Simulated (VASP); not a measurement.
# Ti3Nb (Pm-3m) in VASP: a series of runs, part 2 of 2

VASP 6.6.1. Earlier steps stand in the parts before.

**4. Single point, PBEsol**

Input file INCAR:

```
SYSTEM = Ti3Nb
PREC = Accurate
ENCUT = 520
EDIFF = 1E-7
ISMEAR = -1
SIGMA = 0.01
LREAL = .False.
LASPH = .True.
NELM = 100
ALGO = Normal
ISIF = 2
LWAVE = .False.
LCHARG = .False.
GGA = PS
NBANDS = 32
```

Input file KPOINTS:

```
Automatic mesh
0
Gamma
  3 3 3
  0.5 0.5 0.5
```

Input file POSCAR:

```
Ti3Nb
1.0
    4.1334330000      0.0000000000      0.0000000000
    0.0000000000      4.1334330000      0.0000000000
    0.0000000000      0.0000000000      4.1334330000
Ti Nb
3 1
Direct
    0.0000000000      0.5000000000      0.5000000000
    0.5000000000      0.0000000000      0.5000000000
    0.5000000000      0.5000000000      0.0000000000
    0.0000000000      0.0000000000      0.0000000000
```

Potentials or basis: VASP PAW PBE potentials, release 64 (Ti_sv, Nb_sv).

Started as:

```sh
cat potpaw_PBE.64/Ti_sv/POTCAR potpaw_PBE.64/Nb_sv/POTCAR > POTCAR
mpirun -np 1 vasp_std > vasp.out
```

OUTCAR:

```text
SYSTEM = Ti3Nb
   PREC = Accurate
   ENCUT = 520
   EDIFF = 1E-7
   ISMEAR = -1
   LREAL = .False.
   LASPH = .True.
   NELM = 100
   ISIF = 2
   GGA = PS

 ion  position               nearest neighbor table
   1  0.000  0.500  0.500-   4 2.92   4 2.92   4 2.92   4 2.92
   2  0.500  0.000  0.500-   4 2.92   4 2.92   4 2.92   4 2.92
   3  0.500  0.500  0.000-   4 2.92   4 2.92   4 2.92   4 2.92
   4  0.000  0.000  0.000-   1 2.92   2 2.92   3 2.92   1 2.92   2 2.92   1 2.92   3 2.92   1 2.92
                             2 2.92   3 2.92   2 2.92   3 2.92

  LATTYP: Found a simple cubic cell.
 ALAT       =     4.1334330000

  Lattice vectors:

 A1 = (   4.1334330000,   0.0000000000,   0.0000000000)
 A2 = (   0.0000000000,   4.1334330000,   0.0000000000)
 A3 = (   0.0000000000,   0.0000000000,   4.1334330000)

Analysis of symmetry for initial positions (statically):
=====================================================================
 Subroutine PRICEL returns:
 Original cell was already a primitive cell.

 Routine SETGRP: Setting up the symmetry group for a
 simple cubic supercell.

 Subroutine GETGRP returns: Found 48 space group operations
 (whereof 48 operations were pure point group operations)
 out of a pool of 48 trial point group operations.

The static configuration has the point symmetry O_h .

Analysis of symmetry for dynamics (positions and initial velocities):
=====================================================================
 Subroutine PRICEL returns:
 Original cell was already a primitive cell.

 Routine SETGRP: Setting up the symmetry group for a
 simple cubic supercell.

 Subroutine GETGRP returns: Found 48 space group operations
 (whereof 48 operations were pure point group operations)
 out of a pool of 48 trial point group operations.

[... 99 lines left out ...]
   EFERMI_NEDOS =   21; number of points for ismear=-14 and -15
   IALGO  =     38    algorithm
   IMIX   =      4    mixing-type and parameters
     AMIX     =   0.40;   BMIX     =  1.00
     AMIX_MAG =   1.60;   BMIX_MAG =  1.00
  volume/ion in A,a.u.               =      17.66       119.14
  Fermi-wavevector in a.u.,A,eV,Ry     =   1.449314  2.738807 28.579206  2.100512
  Thomas-Fermi vector in A             =   2.567055
   LORBIT       =      0    0 simple, 1 ext, 2 COOP (PROOUT), +10 PAW based schemes
   GGA     = PS    functional components
   LHFCALC =     F    Hartree Fock is set to
   AEXX    =    0.0000 exact exchange contribution
   IVDW    =     0    specifies the selected vdW correction
   LEPSILON=     F    determine dielectric tensor
   LRPA    =     F    only Hartree local field effects (RPA)
 non-spin polarized calculation
  energy-cutoff  :      520.00
  volume of cell :       70.62
 maximum number of plane-waves:      1918
 NGX is ok and might be reduce to    32
   NGX = 15   NGY = 15   NGZ = 15

 number of electron      49.0000003 magnetization

 Free energy of the ion-electron system (eV)
  ---------------------------------------------------
  ext. energy  EPLUGINS =         0.00000000
  ---------------------------------------------------
  free energy    TOTEN  =       -35.57074093 eV

  energy without entropy =      -35.56816490  energy(sigma->0) =      -35.56945292

 E-fermi :   8.9198     XC(G=0): -11.8698

 val. band max:        8.8458780373   @ k =   0.5000   0.1667   0.1667
 cond. band min:       8.9307849347   @ k =   0.5000   0.5000   0.1667
 fundamental gap:      0.0849068973
 Fermi energy:         8.9198285452

 k-point     1 :       0.1667    0.1667    0.1667
  band No.  band energies     occupation
      1     -47.6600      2.00000
      2     -47.5705      2.00000
      3     -47.5705      2.00000
      4     -45.5754      2.00000
      5     -24.2003      2.00000
      6     -24.1251      2.00000
[... 129 lines left out ...]
     31       9.7938      0.00000
     32       9.7938      0.00000

------------------------ aborting loop because EDIFF is reached ----------------------------------------

  FORCE on cell =-STRESS in cart. coord.  units (eV):
  Direction    XX          YY          ZZ          XY          YZ          ZX
  --------------------------------------------------------------------------------------
  -------------------------------------------------------------------------------------
  Total       -1.6099878     -1.6099878     -1.6099878      0.0000000     -0.0000000      0.0000000
  in kB      -36.5258616    -36.5258616    -36.5258616      0.0000000     -0.0000000      0.0000000
  external PRESSURE =     -36.5258616 kB  Pullay stress =       0.0000000 kB

 VOLUME and BASIS-vectors are now :
 -----------------------------------------------------------------------------
  energy-cutoff  :      520.00
  volume of cell :       70.62
      direct lattice vectors                 reciprocal lattice vectors
     4.133433000  0.000000000  0.000000000     0.241929650  0.000000000  0.000000000
     0.000000000  4.133433000  0.000000000     0.000000000  0.241929650  0.000000000
     0.000000000  0.000000000  4.133433000     0.000000000  0.000000000  0.241929650

 POSITION                                       TOTAL-FORCE (eV/Angst)
 -----------------------------------------------------------------------------------
      0.00000      2.06672      2.06672         0.000000      0.000000      0.000000
      2.06672      0.00000      2.06672         0.000000      0.000000      0.000000
      2.06672      2.06672      0.00000         0.000000      0.000000      0.000000
      0.00000      0.00000      0.00000         0.000000      0.000000      0.000000
 -----------------------------------------------------------------------------------
    total drift:                                0.000000     -0.000000     -0.000000

  FREE ENERGIE OF THE ION-ELECTRON SYSTEM (eV)
  ---------------------------------------------------
  free  energy   TOTEN  =       -35.5707409344 eV

  energy  without entropy=      -35.5681649013  energy(sigma->0) =      -35.56945292
```

It took 11 s on 1 thread of Intel Xeon 6975P-C, shared host; peak memory 0.17 GiB.

What came out:

```
Free energy            : -35.5707 eV
Pressure               : -3.7 GPa
Band gap on the k mesh : none (metal or under the smearing width)
```

Levels at points of the mesh, in eV from the Fermi level:
| k point | band 20 | band 21 | band 22 | band 23 | band 24 | band 25 | band 26 | band 27 |
| --- | --- | --- | --- | --- | --- | --- | --- | --- |
| (0.50, 0.50, 0.50) | -2.63 | 0.25 | 0.25 | 0.46 | 0.50 | 0.50 | 0.50 | 0.60 |

Caveat: the k mesh is coarse (spacing up to 0.51 Å⁻¹), so the values aren't converged; the PAW data sets were made with another functional, which shifts forces and pressure a little.

**5. Summary**

| level | potentials or basis | gap on the mesh (eV) | pressure (GPa) |
| --- | --- | --- | --- |
| BLYP | VASP PAW PBE potentials, release 64 (Ti_sv, Nb_sv) | none | 5.0 |
| LDA | VASP PAW LDA potentials, release 64 (Ti_sv, Nb_sv) | none | -7.5 |
| PBEsol | VASP PAW PBE potentials, release 64 (Ti_sv, Nb_sv) | none | -3.7 |

Alike in all rows: task single point; no spin polarisation; cell as given; k mesh 3 × 3 × 3, shifted; cutoff (eV) 520; smearing fermi-dirac 0.01 eV; the mesh is coarse, so values aren't converged.

Caveats: all runs use coarse meshes; the PAW data sets were made with another functional, which shifts forces and pressure a little (some runs).

Absolute energies hang on the potentials; compare differences alone.
